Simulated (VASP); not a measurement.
# NF3 on the (0 0 1) face of WS2, part 2 of 5

Does NF3 stick to the (0 0 1) face of WS2, and does it stay whole? The molecule starts over a top site, tilted. The start is a cell from a database of measured crystal structures.

VASP 6.6.1, plane waves and PAW; the level of theory is named at each step.

So far. Step 2 (Surface relaxation): The run ended after 5 ionic steps, 0.059 eV below its first step, once the forces on the free atoms met EDIFFG = -0.03.

## (3) Vacuum level and density of states

Level of this step: RPBE with D3(BJ), no spin polarisation; plane waves and PAW (S, W) (VASP).

A static run writes the electrostatic potential without exchange and correlation (LVHAR), which is flat in the vacuum and gives the level to count from. The dipole correction cancels the field that unlike faces would set up across the vacuum.

Contents of INCAR:

```
SYSTEM = WS2
PREC = Normal
ENCUT = 400
EDIFF = 1E-06
NELM = 120
ISMEAR = 0
SIGMA = 0.05
LREAL = Auto
ALGO = Fast
GGA = RP
IVDW = 12
LORBIT = 11
LWAVE = .FALSE.
LCHARG = .TRUE.
IDIPOL = 3
LDIPOL = .TRUE.
DIPOL = 0.5 0.5 0.416
LVHAR = .TRUE.
LVACPOTAV = .TRUE.
LELF = .TRUE.
NEDOS = 1500
```

Contents of POSCAR:

```
WS2
1.0
    6.3160015371      0.0000000000      0.0000000000
   -3.1580007687      5.4698177815      0.0000000000
    0.0000000000      0.0000000000     22.8267553070
S W
8 4
Direct
    0.6666666700      0.3333333300      0.3478374300
    0.6666666700      0.8333333300      0.3478374300
    0.1666666700      0.3333333300      0.3478374300
    0.1666666700      0.8333333300      0.3478374300
    0.6666666700      0.3333333300      0.4831655055
    0.6666666700      0.8333333300      0.4831655055
    0.1666666700      0.3333333300      0.4831655055
    0.1666666700      0.8333333300      0.4831655055
    0.3333333300      0.1666666700      0.4154985647
    0.3333333300      0.6666666700      0.4154985647
    0.8333333300      0.1666666700      0.4154985647
    0.8333333300      0.6666666700      0.4154985647
```

Contents of KPOINTS:

```
Automatic mesh
0
Gamma
3 3 1
0 0 0
```

Potentials, in the order of the species: S and W (PBE family, release 64).

Launch:

```console
$ mpirun -np 4 vasp_std
```

Log:

```text
[banner, memory and clock lines left out]
running    4 mpi-ranks, on    1 nodes
 distrk:  each k-point on    4 cores,    1 groups
 distr:  one band on    1 cores,    4 groups

 POSCAR found type information on POSCAR S W
 POSCAR found :  2 types and      12 ions
 [... a notice as in an earlier step ...]

 LDA part: xc-table for (Slater+PW92), standard interpolation
 POSCAR, INCAR and KPOINTS ok, starting setup
 FFT: planning ... GRIDC
 FFT: planning ... GRID_SOFT
 FFT: planning ... GRID
 WAVECAR not read
 entering main loop
       N       E                     dE             d eps       ncg     rms          rms(c)
DAV:   1     0.570300077656E+03    0.57030E+03   -0.21683E+04   264   0.995E+02
DAV:   2    -0.945262358719E+00   -0.57125E+03   -0.55837E+03   408   0.228E+02
DAV:   3    -0.924403753944E+02   -0.91495E+02   -0.91140E+02   304   0.104E+02
DAV:   4    -0.953144492458E+02   -0.28741E+01   -0.28608E+01   364   0.222E+01
DAV:   5    -0.954044412335E+02   -0.89992E-01   -0.89773E-01   376   0.329E+00    0.575E+01
RMM:   6    -0.902966252365E+02    0.51078E+01   -0.21170E+01   305   0.147E+01    0.235E+01
RMM:   7    -0.898379333789E+02    0.45869E+00   -0.44978E+00   304   0.831E+00    0.117E+01
RMM:   8    -0.899212007824E+02   -0.83267E-01   -0.17070E+00   316   0.464E+00    0.221E+00
RMM:   9    -0.898748595773E+02    0.46341E-01   -0.34207E-01   326   0.271E+00    0.149E+00
RMM:  10    -0.898633054352E+02    0.11554E-01   -0.13677E-01   332   0.137E+00    0.160E+00
RMM:  11    -0.898627283547E+02    0.57708E-03   -0.33076E-02   340   0.672E-01    0.421E-01
RMM:  12    -0.898613861923E+02    0.13422E-02   -0.90075E-03   374   0.309E-01    0.245E-01
RMM:  13    -0.898610200226E+02    0.36617E-03   -0.17987E-03   354   0.133E-01    0.144E-01
RMM:  14    -0.898613893713E+02   -0.36935E-03   -0.14493E-03   328   0.135E-01    0.771E-02
RMM:  15    -0.898615336093E+02   -0.14424E-03   -0.23542E-04   329   0.701E-02    0.461E-02
RMM:  16    -0.898623183073E+02   -0.78470E-03   -0.66178E-04   345   0.784E-02    0.511E-02
RMM:  17    -0.898624066009E+02   -0.88294E-04   -0.79663E-05   316   0.405E-02    0.197E-02
RMM:  18    -0.898625729737E+02   -0.16637E-03   -0.41857E-05   367   0.185E-02    0.623E-03
RMM:  19    -0.898626881790E+02   -0.11521E-03   -0.12641E-05   292   0.985E-03    0.807E-03
RMM:  20    -0.898627282508E+02   -0.40072E-04   -0.42081E-06   231   0.589E-03    0.866E-03
RMM:  21    -0.898627496469E+02   -0.21396E-04   -0.99693E-07   207   0.358E-03    0.431E-03
RMM:  22    -0.898627618011E+02   -0.12154E-04   -0.21173E-06   214   0.398E-03    0.160E-03
RMM:  23    -0.898627626348E+02   -0.83373E-06   -0.30124E-07   182   0.229E-03
|                                                                             |
|           W    W    AA    RRRRR   N    N  II  N    N   GGGG   !!!           |
|           W    W   A  A   R    R  NN   N  II  NN   N  G    G  !!!           |
|           W    W  A    A  R    R  N N  N  II  N N  N  G       !!!           |
|           W WW W  AAAAAA  RRRRR   N  N N  II  N  N N  G  GGG   !            |
|           WW  WW  A    A  R   R   N   NN  II  N   NN  G    G                |
|           W    W  A    A  R    R  N    N  II  N    N   GGGG   !!!           |
|                                                                             |
|     Did not find any points to average over, which means that no vacuum     |
|     field-free region was found. Please increase the size of  your cell     |
|     in the dimension of the dipole correction to obtain accurate            |
|     workfunction values.                                                    |
|                                                                             |

   1 F= -.11343362E+03 E0= -.11343362E+03  d E =-.899574E-11
```

Elapsed: 15 s, on 4 MPI ranks of Intel Xeon 6975P-C (Granite Rapids), shared host; peak memory 0.77 GiB.

OUTCAR, selected parts (step 3):

```text
 Subroutine GETGRP returns: Found 12 space group operations
 (whereof  6 operations were pure point group operations)

The static configuration has the point symmetry C_3v.
 The point group associated with its full space group is D_3h.

 Found      3 irreducible k-points:

   k-points           NKPTS =      3   k-points in BZ     NKDIM =      3   number of bands    NBANDS=     44

   NELECT =      72.0000    total number of electrons

 dipolmoment           0.000000      0.000000     -0.003605 electrons x Angstroem

 E-fermi :  -2.3122

 k-point     1 :       0.0000    0.0000    0.0000
  band No.  band energies     occupation
    ...
     32      -3.8289      2.00000
     33      -3.4769      2.00000
     34      -3.4769      2.00000
     35      -3.4769      2.00000
     36      -2.5464      2.00000
     37       0.3770      0.00000
     38       0.4317      0.00000
     39       0.4343      0.00000
     40       0.6222      0.00000
     41       0.6475      0.00000
    ...

 k-point     2 :       0.3333   -0.0000    0.0000
  band No.  band energies     occupation
    ...
     32      -3.9234      2.00000
     33      -3.7628      2.00000
     34      -3.1686      2.00000
     35      -3.1686      2.00000
     36      -2.8862      2.00000
     37      -0.0523      0.00000
     38       0.0988      0.00000
     39       0.0988      0.00000
     40       0.1040      0.00000
     41       0.1625      0.00000
    ...

 Edisp (eV)  -23.57086

  Total     -18.36746   -18.36746    -0.09617     0.00000     0.00000     0.00000
  in kB     -37.31645   -37.31645    -0.19538     0.00000     0.00000     0.00000
  external pressure =      -24.94 kB  Pullay stress =        0.00 kB

 POSITION                                       TOTAL-FORCE (eV/Angst)
 -----------------------------------------------------------------------------------
      3.15800      1.82327      7.94000         0.000000     -0.000000     -0.004338
      1.57900      4.55818      7.94000         0.000000      0.000000     -0.004338
      0.00000      1.82327      7.94000         0.000000      0.000000     -0.004338
     -1.57900      4.55818      7.94000         0.000000      0.000000     -0.004338
      3.15800      1.82327     11.02910        -0.000000      0.000000      0.004338
      1.57900      4.55818     11.02910        -0.000000     -0.000000      0.004338
      0.00000      1.82327     11.02910        -0.000000      0.000000      0.004338
     -1.57900      4.55818     11.02910        -0.000000     -0.000000      0.004338
      1.57900      0.91164      9.48448        -0.000000     -0.000000     -0.000000
     -0.00000      3.64655      9.48448        -0.000000     -0.000000      0.000000
      4.73700      0.91164      9.48448        -0.000000     -0.000000      0.000000
      3.15800      3.64655      9.48448        -0.000000     -0.000000      0.000000
 -----------------------------------------------------------------------------------
    total drift:                               -0.000129      0.000075     -0.487715

  FREE ENERGIE OF THE ION-ELECTRON SYSTEM (eV)
  ---------------------------------------------------
  free  energy   TOTEN  =      -113.4336232417 eV

  energy  without entropy=     -113.4336232417  energy(sigma->0) =     -113.43362324

 vacuum level on the upper side and lower side of the slab         3.076         3.095

 total charge
# of ion       s       p       d       tot
------------------------------------------
    1        1.362   2.385   0.000   3.747
    2        1.362   2.385   0.000   3.747
    3        1.362   2.385   0.000   3.747
    4        1.362   2.385   0.000   3.747
    5        1.362   2.385   0.000   3.747
    6        1.362   2.385   0.000   3.747
    7        1.362   2.385   0.000   3.747
    8        1.362   2.385   0.000   3.747
    9        0.582   0.744   4.283   5.609
   10        0.582   0.744   4.283   5.609
   11        0.582   0.744   4.283   5.609
   12        0.582   0.744   4.283   5.609
--------------------------------------------------
tot         13.223  22.060  17.131  52.414

[... 5 parts as in an earlier step ...]

[... 3 further parts left out ...]
```

This step gave:

- electronic cycles: 23
- Fermi energy: -2.312 eV
- dipole moment: 0, 0, -0.003605 e·Å
- vacuum levels: 3.076, 3.095 eV
- ionisation potential: 5.614 eV
- electron affinity: 3.774 eV

The density of states has structure finer than the step of the table below, so its rows give means over 1 eV, whole bins alone (the curve runs from -12.0 to 5.12 eV). Peaks (eV: height): total -4.6: 36.8, -3.5: 40.9, 2.6: 45.0, 2.9: 33.2; S p -4.6: 12.4, -3.5: 15.2, -2.0: 15.4, -1.3: 13.6; W s -6.6: 1.26, -6.1: 4.17, -5.9: 2.32, -4.7: 3.01; W p -4.6: 2.43, -2.8: 3.51, -2.0: 1.61, -1.3: 2.28; W d -3.5: 14.1, -0.6: 16.1, 2.6: 29.9, 2.9: 18.4.

The density of states by energy, zero at the valence-band top; means over each step; values in states/eV/cell:

```csv
energy (eV),total,S p,W s,W p,W d
-8,0,0,0,0,0
-7,0.699,0.210,0.120,0.0223,0.0762
-6,6.30,1.83,0.679,0.168,1.39
-5,9.66,3.15,0.484,0.443,2.11
-4,9.79,3.35,0.188,0.347,2.95
-3,8.14,2.92,0.0931,0.420,2.46
-2,10.1,4.38,0.0114,0.452,2.37
-1,9.32,2.75,0.0632,0.518,3.45
0,1.99,0.292,0.0280,0.0115,1.21
1,0,0,0,0,0
2,2.54,0.452,0.0543,0.0261,1.24
3,11.7,2.11,0.0527,0.140,6.57
4,1.77,0.290,0.00962,0.0202,0.797
```

Zero at the Fermi level. Planar average of the electrostatic potential against height:

```csv
height (Å),planar average of the electrostatic potential (eV)
0,5.41
1,5.41
2,5.41
3,5.41
4,5.41
5,5.40
6,5.29
7,2.77
8,-14.8
9,-7.86
10,-7.63
11,-14.9
12,2.97
13,5.28
14,5.38
15,5.39
16,5.39
17,5.39
18,5.39
19,5.39
20,5.39
21,5.40
22,5.41
```

Density of states in the PAW spheres, an atom over height of the layer and energy from the Fermi level.

Ten even steps from '_' (0.00 states/eV) to '@' (1.18 states/eV), each cell a mean:
```
______
______
__==__
..%%..
..%%..
==**==
++++++
++**++
::**::
--**--
==@@==
--**--
--**--
++%%++
::--::
--++--
::==::
==@@==
______
______
______
______
```
Columns: height of the layer (Å) from 7.9 to 11; rows upwards: energy from the Fermi level (eV) from -7.9 to 0.5.

ELF in the ca plane at fractional y = 0.333, with atoms of S within 0.2 Å of it. It is the smooth field of the valence electrons, not physical close to the nuclei.

Values, 9 rows by 16 columns, each cell a mean:
```
0.00 0.00 0.01 0.00 0.05 0.22 0.23 0.18 0.26 0.18 0.03 0.00 0.02 0.00 0.00 0.00
0.00 0.00 0.02 0.06 0.42 0.69 0.56 0.26 0.64 0.66 0.32 0.04 0.00 0.00 0.00 0.00
0.00 0.00 0.09 0.29 0.84 0.74 0.64 0.34 0.62 0.84 0.75 0.20 0.00 0.00 0.00 0.00
0.00 0.00 0.05 0.24 0.79 0.79 0.68 0.33 0.70 0.85 0.69 0.16 0.01 0.00 0.00 0.00
0.00 0.00 0.01 0.03 0.24 0.51 0.42 0.22 0.49 0.47 0.17 0.02 0.00 0.00 0.00 0.00
0.00 0.00 0.01 0.01 0.13 0.36 0.32 0.20 0.37 0.31 0.09 0.01 0.01 0.00 0.00 0.00
0.00 0.00 0.08 0.18 0.71 0.82 0.69 0.31 0.74 0.85 0.60 0.11 0.00 0.00 0.00 0.00
0.00 0.00 0.07 0.32 0.85 0.71 0.61 0.34 0.57 0.83 0.77 0.22 0.01 0.00 0.00 0.00
0.00 0.00 0.02 0.11 0.57 0.79 0.65 0.29 0.73 0.79 0.46 0.07 0.01 0.00 0.00 0.00
```
Columns run along c (16.0 Å, from fractional 0.10 to 0.80 of the cell), rows up along a (6.3 Å). Atoms in or near the plane, at fractional coordinates: S at (0.35, 0.67), S at (0.35, 0.17), S at (0.48, 0.67), S at (0.48, 0.17).

Valence density in the ca plane at fractional y = 0.333, with atoms of S within 0.2 Å of it. It is the smooth field of the valence electrons, not physical close to the nuclei.

Ten even steps from '0' (0.0 e/Å³) to '9' (1.1 e/Å³), each cell a mean:
```
00000000000000012223332221000000000000000000
00000000000000011223332211000000000000000000
00000000000000134333333343100000000000000000
00000000000002578753235787520000000000000000
00000000000014886963237967841000000000000000
00000000000014951873237815941000000000000000
00000000000013887963236978831000000000000000
00000000000001468743234776410000000000000000
00000000000000123333333332100000000000000000
00000000000000011223332211000000000000000000
00000000000000112223332221100000000000000000
00000000000001356543234565310000000000000000
00000000000003788963236988730000000000000000
00000000000014962873237836941000000000000000
00000000000014973973237846941000000000000000
00000000000002689953235998620000000000000000
00000000000001245433333454210000000000000000
```
Columns run along c (16.0 Å, from fractional 0.10 to 0.80 of the cell), rows up along a (6.3 Å). Atoms in or near the plane, at fractional coordinates: S at (0.35, 0.67), S at (0.35, 0.17), S at (0.48, 0.67), S at (0.48, 0.17).

Electrostatic potential energy in the ca plane at fractional y = 0.333, with atoms of S within 0.2 Å of it. With pseudopotentials it is smooth inside the atoms' cores, unlike the true potential.

Ten even steps from '0' (-72 eV) to '9' (3 eV), each cell a mean:
```
99999999999999999999998777899999999999999999
99999999999999999999998777899999999999999999
99999999999999999999888878888999999999999999
99999999999999999985468888864589999999999999
99999999999999999960016899720049999999999999
99999999999999999940005899710028999999999999
99999999999999999961027899730059999999999999
99999999999999999986678888876689999999999999
99999999999999999999998877899999999999999999
99999999999999999999998777899999999999999999
99999999999999999999998777899999999999999999
99999999999999999998788888887789999999999999
99999999999999999972137888841269999999999999
99999999999999999940006899710038999999999999
99999999999999999950006899710038999999999999
99999999999999999973248888852379999999999999
99999999999999999998888888888899999999999999
```
Columns run along c (16.0 Å, from fractional 0.03 to 0.73 of the cell; values clipped at the 3rd and 97th percentile), rows up along a (6.3 Å). Atoms in or near the plane, at fractional coordinates: S at (0.35, 0.67), S at (0.35, 0.17), S at (0.48, 0.67), S at (0.48, 0.17).

The map of layer states is cut here 0.5 eV above the Fermi level, so it leaves out the states above that.

The vacuum levels are read from the flat parts of the potential; both faces agree, as the slab has next to no dipole.

The program found no field-free point at its default tolerance, but its printed level agrees with the flat part of the planar average.

(Continued in part 3 of 5.)

[Lines on the potential files, build, host, timing and source positions are cut from VASP's logs without a mark.]

[Logs are printed without paths, hosts, clocks, repeated set-up lines and the standing remarks that a program may print on its own settings, such as how far it seeks lower states.]

[Hosts, paths, dates, database ids (printed as entryN), source tags and the programs' standing remarks are cut or masked in the printed files.]

[Runs that stopped without an error message from VASP are left out.]

[In band tables of VASP the shares of atoms and orbitals are scaled to a sum of 1 inside the atoms' spheres.]
